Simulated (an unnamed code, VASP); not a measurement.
## Al24Si56H22O47 (amorphous Al2O3 on Si(100), 5.6 A) in two plane-wave programs

One calculation is typed for both programs; each brings its own data sets. How far apart do they land? The cell is taken from a series of runs on this material, whose earlier steps may have relaxed, scaled, displaced or heated it; both programs get it as it stands.

Method: plane waves, with VASP 6.6.1 beside it; PBE, in the unnamed code.

## Step 1: The structure

The cell holds 149 atoms: 56 Si, 22 H, 24 Al and 47 O. Cell: a = 10.900 Å, b = 10.900 Å, c = 29.298 Å, α = 90.0°, β = 90.0°, γ = 90.0°. It derives from Si (7 planes of diamond Si(100)). A slab of 7 planes of diamond Si(100) (starting lattice constant a = 5.45 A), 10.90 x 10.90 A in plane, H on the bonds of its bottom face. 77 atoms (24 Al, 47 O, 6 H) packed at random on it at 3.05 g/cm^3 (a layer of 6.4 A) and pushed apart as soft spheres. Langevin MD at fixed cell with the MACE-MP-0b2 small potential (Batatia et al., arXiv:2401.00096), steps of 1 fs: 0.42 ps at 3000 K with the crystal held, 3000 to 800 K in 1.2 ps with the crystal held, 800 to 300 K in 0.6 ps with its inner planes held; soft walls kept the melt out of the crystal while it was held; a soft lid kept the melt together. Then the atoms relaxed with the bottom plane held, under. Vacuum lies along c.

## Step 2: VASP: single point, PBE

With cell and atoms fixed, the geometry can't cause a difference; cores, projectors, grids and the points listed under the comparison can.

Lines of VASP's logs that name or quote its potential files are left out.

INCAR

```
SYSTEM = Al24Si56H22O47
PREC = Accurate
ENCUT = 520
EDIFF = 1E-06
NELM = 120
ISMEAR = -1
SIGMA = 0.025
LREAL = Auto
ALGO = Normal
GGA = PE
NBANDS = 404
LORBIT = 11
LWAVE = .FALSE.
LCHARG = .FALSE.
ISIF = 2
LASPH = .TRUE.
GGA_COMPAT = .FALSE.
```

POSCAR

```
Al24Si56H22O47
1.0
   10.9000000000      0.0000000000      0.0000000000
    0.0000000000     10.9000000000      0.0000000000
    0.0000000000      0.0000000000     29.2976300000
Si H Al O
56 22 24 47
Direct
    0.9977400000      0.9975100000      0.2281800000
    0.1250500000      0.1250500000      0.0853700000
    0.0000500000      0.2500500000      0.1318700000
    0.1236100000      0.3776600000      0.1789800000
    0.2500500000      0.0000500000      0.1318700000
    0.3755200000      0.1276700000      0.1775400000
    0.2511500000      0.2526300000      0.2242000000
    0.3750500000      0.3750500000      0.0853700000
    0.1309600000      0.1302400000      0.2713000000
    0.9924700000      0.2473000000      0.3137100000
    0.0667800000      0.3646400000      0.3730200000
    0.2421600000      0.0022600000      0.3216300000
    0.3997300000      0.1000800000      0.3642300000
    0.3747400000      0.3748700000      0.2730200000
    0.0011800000      0.5047200000      0.2273500000
    0.1250500000      0.6250500000      0.0853700000
    0.0000500000      0.7500500000      0.1318700000
    0.1241700000      0.8752200000      0.1798500000
    0.2500500000      0.5000500000      0.1318700000
    0.3725100000      0.6259400000      0.1787400000
    0.2509100000      0.7518700000      0.2275300000
    0.3750500000      0.8750500000      0.0853700000
    0.1230500000      0.6289600000      0.2769900000
    0.9895300000      0.7556900000      0.3234400000
    0.0698700000      0.9301200000      0.3639100000
    0.2641100000      0.5103800000      0.3223000000
    0.3675000000      0.6730400000      0.3605300000
    0.3747800000      0.8875400000      0.2714000000
    0.5018300000      0.0057900000      0.2238600000
    0.6250500000      0.1250500000      0.0853700000
[... 113 atom lines left out ...]
    0.4537900000      0.6505700000      0.5257100000
    0.0137500000      0.7252400000      0.6698300000
    0.7157900000      0.1788500000      0.6349600000
    0.6817200000      0.8766500000      0.5450600000
    0.7001000000      0.2773100000      0.5264700000
    0.4884100000      0.9523900000      0.7239400000
```

KPOINTS

```
Automatic mesh
0
Gamma
1 1 1
0 0 0
```

PAW data sets: Si, H, Al and O (PBE family, release 64).

Started as:

```console
> export OMP_NUM_THREADS=4
> mpirun -np 1 vasp_gam
```

Numbers of over 12 decimals in the logs are rounded to 6 here.

The program printed:

```text
[banner, memory and clock lines left out]
running    1 mpi-ranks, on    1 nodes
[...]
Offloading initialized ...    1 GPUs detected
[...]
LDA part: xc-table for (Slater+PW92), standard interpolation
 POSCAR, INCAR and KPOINTS ok, starting setup
[...]
entering main loop
       N       E                     dE             d eps       ncg     rms          rms(c)
DAV:   1     0.479479919856E+04    0.47948E+04   -0.28014E+05   816   0.130E+03
DAV:   2    -0.200984171797E+03   -0.49958E+04   -0.47172E+04  1016   0.280E+02
DAV:   3    -0.923760381278E+03   -0.72278E+03   -0.70828E+03   984   0.110E+02
DAV:   4    -0.950483841561E+03   -0.26723E+02   -0.26590E+02   968   0.231E+01
[...]
DAV:  56    -0.823404088236E+03   -0.16650E-05   -0.11276E-07   608   0.315E-04    0.133E-03
DAV:  57    -0.823404089243E+03   -0.10065E-05   -0.62956E-08   592   0.217E-04    0.614E-04
DAV:  58    -0.823404089978E+03   -0.73557E-06   -0.46513E-08   592   0.180E-04
   1 F= -.82340409E+03 E0= -.82329345E+03  d E =-.221280E+00
```

OUTCAR, selected parts (step 2):

```text
  FREE ENERGIE OF THE ION-ELECTRON SYSTEM (eV)
  ---------------------------------------------------
  free  energy   TOTEN  =      -823.4040899784 eV

  energy  without entropy=     -823.1828099291  energy(sigma->0) =     -823.29344995
```

## Step 3: unnamed code: single point, PBE

The unnamed code runs on its default PAW (the set named soft_2) files.

The same cell, functional, mesh and smearing now go to the unnamed code, which takes its cutoff from its data sets.

input.yaml

```yaml
crystal:
  lattice:
    - [10.9, 0.0, 0.0]
    - [0.0, 10.9, 0.0]
    - [0.0, 0.0, 29.29763]
  atoms:
    - { symbol: Si, position: [0.99774, 0.99751, 0.22818] }
    - { symbol: Si, position: [0.12505, 0.12505, 0.08537] }
    - { symbol: Si, position: [5.0e-05, 0.25005, 0.13187] }
    - { symbol: Si, position: [0.12361, 0.37766, 0.17898] }
    - { symbol: Si, position: [0.25005, 5.0e-05, 0.13187] }
    - { symbol: Si, position: [0.37552, 0.12767, 0.17754] }
    - { symbol: Si, position: [0.25115, 0.25263, 0.2242] }
    - { symbol: Si, position: [0.37505, 0.37505, 0.08537] }
    - { symbol: Si, position: [0.13096, 0.13024, 0.2713] }
    - { symbol: Si, position: [0.99247, 0.2473, 0.31371] }
    - { symbol: Si, position: [0.06678, 0.36464, 0.37302] }
    - { symbol: Si, position: [0.24216, 0.00226, 0.32163] }
    - { symbol: Si, position: [0.39973, 0.10008, 0.36423] }
    - { symbol: Si, position: [0.37474, 0.37487, 0.27302] }
    - { symbol: Si, position: [0.00118, 0.50472, 0.22735] }
    - { symbol: Si, position: [0.12505, 0.62505, 0.08537] }
    - { symbol: Si, position: [5.0e-05, 0.75005, 0.13187] }
    - { symbol: Si, position: [0.12417, 0.87522, 0.17985] }
    - { symbol: Si, position: [0.25005, 0.50005, 0.13187] }
    - { symbol: Si, position: [0.37251, 0.62594, 0.17874] }
    - { symbol: Si, position: [0.25091, 0.75187, 0.22753] }
    - { symbol: Si, position: [0.37505, 0.87505, 0.08537] }
    - { symbol: Si, position: [0.12305, 0.62896, 0.27699] }
    - { symbol: Si, position: [0.98953, 0.75569, 0.32344] }
    - { symbol: Si, position: [0.06987, 0.93012, 0.36391] }
    - { symbol: Si, position: [0.26411, 0.51038, 0.3223] }
    - { symbol: Si, position: [0.3675, 0.67304, 0.36053] }
    - { symbol: Si, position: [0.37478, 0.88754, 0.2714] }
    - { symbol: Si, position: [0.50183, 0.00579, 0.22386] }
    - { symbol: Si, position: [0.62505, 0.12505, 0.08537] }
[... 113 atom lines left out ...]
    - { symbol: H, position: [0.95418, 0.80966, 0.58581] }
    - { symbol: H, position: [0.88743, 0.08959, 0.54027] }
    - { symbol: H, position: [0.01755, 0.08668, 0.73747] }
    - { symbol: H, position: [0.76449, 0.45092, 0.57749] }
    - { symbol: H, position: [0.27032, 0.07485, 0.76203] }
    - { symbol: H, position: [0.99631, 0.52673, 0.53608] }
kpoints:
  mp_grid: { grid: [1, 1, 1] }
hamiltonian:
  xc: pbe
scf:
  occupations: { method: fermi_dirac, width: 0.025 }
output:
  forces: true
  eigenvalues: true
```

Started as:

```console
> dft run input.yaml --threads 4 --pin off --max-ram 15872MiB --backend cpu --events-out ev --progress --plain --runs-dir out
```

The program printed:

```text
Engine: dft, aarch64-unknown-linux-gnu
Pseudopotentials: kind: paw
Pseudopotential: Si, paw, valence charge 4, recommended cutoff 420 eV (normal), Si.paw
Pseudopotential: H, paw, valence charge 1, recommended cutoff 420 eV (normal), H.paw
Pseudopotential: Al, paw, valence charge 3, recommended cutoff 420 eV (normal), Al.paw
Pseudopotential: O, paw, valence charge 6, recommended cutoff 420 eV (normal), O.paw
Functional definition: PBE
  parameter kappa = 0.804
  parameter beta = 0.066725
  exchange = pbe_x(kappa = kappa, mu = beta*pi^2/3)
  correlation = pbe_c(beta = beta)
Crystal: 149 atoms, lattice volume = 3480.851 Å³
Basis set: ecut = 420 eV, 67977 PW (Γ), exchange–correlation on 150×150×400 points (8 copies of the dense FFT grid, shifted against one another)
Bands: 449, of which v1, the nominal top of the filled ones, is band 300 counted from 1 (299 counted from 0)
Symmetry: 1 space group operations
Space group: P1 (ITA 1), of the structure as read, at distance tolerance 1.5e-4 Å
k-points: 1
Non-local potential: Si, projectors of the file, l = 0: 2, l = 1: 2, l = 2: 2
Non-local potential: H, projectors of the file, l = 0: 2, l = 1: 1
Non-local potential: Al, projectors of the file, l = 0: 2, l = 1: 2, l = 2: 1
Non-local potential: O, projectors of the file, l = 0: 2, l = 1: 2, l = 2: 1
PAW form: soft (Blöchl's): semilocal exchange-correlation on the pseudo side does not see the compensation charge
PAW one-centre angular grid: Si, 110 points (default); XC on 64 Gauss nodes
PAW one-centre angular grid: H, 110 points (default); XC on 64 Gauss nodes
PAW one-centre angular grid: Al, 110 points (default); XC on 64 Gauss nodes
PAW one-centre angular grid: O, 110 points (default); XC on 64 Gauss nodes
Initial density: superposition of atomic densities (neutral atoms: chi_scale 0, normalization atom), corrected by the library's trained network
Initial wavefunctions: pseudopotential atomic-orbital guess
Functional: x = pbe(κ = 0.804, μ = 0.219515), c = pbe(β = 0.066725)
SCF iter   1: F=—  HF=-75547.784497 eV  |F-HF|=—  |Δ(HF+E_count)|=         —  Δρ=5.02e-2  dr2=6.01e2  ethr=1.77e-3  ⟨swp⟩=7.0  Hψ=2302  notcnv=0  defer=93
preconditioner: auto → LDOS  [insulator: Δε(μ)=0.136 eV  Ē_g=9.293 eV  σ=0.025 eV  W_gap=0.88  n_scr=502 (ndim 8)  ℏωp=14.5 eV  f_vac=0.323  D(μ)=9.57/eV (n_scr^D=18)  ε∞_Penn≈3.4  β→1.0]
SCF iter   2: F=—  HF=-77338.713164 eV  |F-HF|=—  |Δ(HF+E_count)|=    1.79e3  Δρ=3.46e-1  dr2=1.74e5  ethr=1.77e-3  ⟨swp⟩=31.0  Hψ=5043  notcnv=0  defer=131  recentre
SCF iter   3: F=—  HF=-75535.849286 eV  |F-HF|=—  |Δ(HF+E_count)|=    1.80e3  Δρ=3.27e-2  dr2=3.04e2  ethr=1.77e-3  ⟨swp⟩=4.0  Hψ=1140  notcnv=0  defer=131
SCF iter   4: F=—  HF=-75531.990189 eV  |F-HF|=—  |Δ(HF+E_count)|=    3.86e0  Δρ=3.00e-2  dr2=9.85e1  ethr=1.77e-3  ⟨swp⟩=2.0  Hψ=532  notcnv=0  defer=131
SCF iter   5: F=—  HF=-75530.950957 eV  |F-HF|=—  |Δ(HF+E_count)|=    1.04e0  Δρ=2.33e-2  dr2=4.09e1  ethr=1.77e-3  ⟨swp⟩=2.0  Hψ=518  notcnv=0  defer=131
SCF iter   6: F=—  HF=-75530.268764 eV  |F-HF|=—  |Δ(HF+E_count)|=   6.82e-1  Δρ=1.82e-2  dr2=2.74e1  ethr=1.77e-3  ⟨swp⟩=1.0  Hψ=318  notcnv=0  defer=131
SCF iter   7: F=—  HF=-75529.190427 eV  |F-HF|=—  |Δ(HF+E_count)|=    1.08e0  Δρ=2.13e-2  dr2=2.74e1  ethr=1.77e-3  ⟨swp⟩=2.0  Hψ=518  notcnv=0  defer=132
SCF iter   8: F=—  HF=-75528.939448 eV  |F-HF|=—  |Δ(HF+E_count)|=   2.51e-1  Δρ=1.31e-2  dr2=1.88e1  ethr=1.77e-3  ⟨swp⟩=1.0  Hψ=317  notcnv=0  defer=132
SCF iter   9: F=—  HF=-75528.952112 eV  |F-HF|=—  |Δ(HF+E_count)|=   1.27e-2  Δρ=1.25e-2  dr2=1.25e1  ethr=1.77e-3  ⟨swp⟩=1.0  Hψ=317  notcnv=0  defer=132
SCF iter  10: F=—  HF=-75528.626437 eV  |F-HF|=—  |Δ(HF+E_count)|=   3.26e-1  Δρ=1.31e-2  dr2=1.15e1  ethr=1.77e-3  ⟨swp⟩=3.0  Hψ=519  notcnv=0  defer=132
SCF iter  11: F=—  HF=-75528.245344 eV  |F-HF|=—  |Δ(HF+E_count)|=   3.81e-1  Δρ=1.16e-2  dr2=9.26e0  ethr=1.77e-3  ⟨swp⟩=1.0  Hψ=317  notcnv=0  defer=132
SCF iter  12: F=—  HF=-75528.181303 eV  |F-HF|=—  |Δ(HF+E_count)|=   6.40e-2  Δρ=7.19e-3  dr2=2.63e0  ethr=1.54e-3  ⟨swp⟩=1.0  Hψ=517  notcnv=0  defer=132
SCF iter  13: F=—  HF=-75528.125940 eV  |F-HF|=—  |Δ(HF+E_count)|=   5.54e-2  Δρ=4.73e-3  dr2=1.21e0  ethr=4.39e-4  ⟨swp⟩=1.0  Hψ=317  notcnv=0  defer=132
SCF iter  14: F=—  HF=-75528.088279 eV  |F-HF|=—  |Δ(HF+E_count)|=   3.77e-2  Δρ=2.61e-3  dr2=3.64e-1  ethr=2.02e-4  ⟨swp⟩=1.0  Hψ=317  notcnv=0  defer=132
SCF iter  15: F=—  HF=-75528.088700 eV  |F-HF|=—  |Δ(HF+E_count)|=   4.21e-4  Δρ=2.74e-3  dr2=3.59e-1  ethr=6.06e-5  ⟨swp⟩=1.0  Hψ=317  notcnv=0  defer=132
SCF iter  16: F=—  HF=-75528.097051 eV  |F-HF|=—  |Δ(HF+E_count)|=   8.35e-3  Δρ=2.21e-3  dr2=2.76e-1  ethr=5.99e-5  ⟨swp⟩=2.0  Hψ=518  notcnv=0  defer=132
SCF iter  17: F=—  HF=-75528.101857 eV  |F-HF|=—  |Δ(HF+E_count)|=   4.81e-3  Δρ=1.63e-3  dr2=1.12e-1  ethr=4.59e-5  ⟨swp⟩=1.0  Hψ=317  notcnv=0  defer=132
[...]
atom  66  H     -0.00455785    -0.01196547     0.02457404
  atom  67  H     -0.01291854    -0.01185473     0.02328266
  atom  68  H      0.01031920    -0.00827669     0.02096975
  atom  69  H      0.00628400    -0.00596615     0.02051165
  atom  70  H      0.00709557     0.01104201     0.01763245
  atom  71  H      0.01233342     0.04165762     0.00095845
  atom  72  H     -0.05200734    -0.04631546     0.02617231
  atom  73  Al     0.06103213    -0.03868478    -0.19814969
  atom  74  Al    -0.01505046    -0.33189032    -0.28403421
  atom  75  Al     0.03713091    -0.14879213    -0.16466194
  atom  76  Al     0.21934754    -0.10406662    -0.45305448
  atom  77  Al    -0.15494549    -0.00998091    -0.31748768
  atom  78  Al     0.02931991     0.12629714    -0.17110070
  atom  79  Al    -0.02433603    -0.07152842     0.00125775
  atom  80  Al    -0.00128271     0.12616302    -0.25028344
  atom  81  Al    -0.53331192    -0.59197302    -0.17749002
  atom  82  Al     0.66014548     0.21809365     0.38178350
  atom  83  Al    -0.02979987     0.07542261    -0.26051329
  atom  84  Al    -0.50571600     0.73666837    -0.13856854
  atom  85  Al    -0.04422943    -0.07995212    -0.30286743
  atom  86  Al     0.35270192     0.65342935    -0.13519423
  atom  87  Al    -0.02197711     0.01616415    -0.21960742
  atom  88  Al    -0.39524329    -0.34912226    -0.73137371
  atom  89  Al    -0.47010585    -0.21581443     0.51643336
[...]
atom 142  O     -0.66977761     0.26646757     0.27986435
  atom 143  O      0.02079785     0.01984100     0.12174896
  atom 144  H     -0.00991165    -0.13125162    -0.12613635
  atom 145  H     -0.51768798    -0.81124703     3.47375450
  atom 146  H     -0.01527291     0.00297800    -0.02017432
  atom 147  H      0.03344200     0.10919599    -0.25889616
  atom 148  H      0.01766373     0.01566465    -0.07381133
  atom 149  H      0.25654076     0.05277960     0.11229643
  max |Σ_I F_I| component: 9.77e-5 eV/Å
--- Band table (eV) ---
  k-point 0: bands = [... 296 lower, 0.7201, 0.7341, 0.7802, 0.7930, 0.8025, 0.8116, 0.8164, 0.8540, ... 145 higher]
```

Elapsed: 2 min, on 4 threads of Arm Neoverse V2, shared host; peak memory 4.3 GiB.

Reading the cycles: dr2 is the Hartree energy of the density residual (eV), the measure of convergence; HF is the Harris–Foulkes estimate of the energy, which meets the free energy F at convergence.

## Step 4: Differences

Known differences besides the potentials themselves: the cutoff is 420 eV in the unnamed code and 520 eV in VASP (PREC = Accurate, projectors in real space). Total energies have different zeros and are not compared.

Forces on 10 of the 149 atoms, those with the largest forces and the largest differences (eV/Å; atoms numbered as in POSCAR):

```
atom        unnamed x, y, z           VASP x, y, z
Si11    0.662, 2.100, 0.112    0.658, 2.094, 0.111
Si53  -2.089, -0.959, 0.232  -2.083, -0.955, 0.229
 H74  -0.518, -0.811, 3.474  -0.513, -0.804, 3.430
 H77   0.018, 0.016, -0.074  -0.044, -0.051, 0.006
 H78    0.257, 0.053, 0.112    0.278, 0.086, 0.226
O107   0.788, 0.863, -4.264   0.785, 0.856, -4.226
O109   0.128, -0.244, 0.195   0.106, -0.278, 0.077
O115  -0.124, 1.508, -0.194  -0.124, 1.500, -0.192
O141  0.132, -1.187, -0.874  0.154, -1.219, -0.894
O144  -0.242, 1.430, -1.210  -0.241, 1.483, -1.237
```

The forces differ by 18 meV/Å r.m.s., which is 4.2 % of the r.m.s. force of 0.434 eV/Å (both taken over all components). Where the cell holds vacuum, a pressure given here is an average over it and none of the material.

## Step 5: What came out

```json
{
 "r.m.s. force difference (single point, PBE)": "4.2 % of the r.m.s. force"
}
```

In words: The r.m.s. force difference is 4.2 % of the r.m.s. force (single point, PBE), beyond the 3 % picked in this series as the mark of a large difference. What causes the difference of the single point, PBE pair stays open here. Such differences can come from data sets, numerical settings and the points named under the comparisons, not from the functional's error against experiment.

[Lines on the potential files, build, host, timing and source positions are cut from VASP's logs without a mark.]

[Logs are printed without paths, hosts, clocks, repeated set-up lines and the standing remarks that a program may print on its own settings, such as how far it seeks lower states.]

[Hosts, paths, dates, database ids (printed as entryN), source tags and the programs' standing remarks are cut or masked in the printed files.]

[VASP runs that did not converge can be left out without a line of their own.]
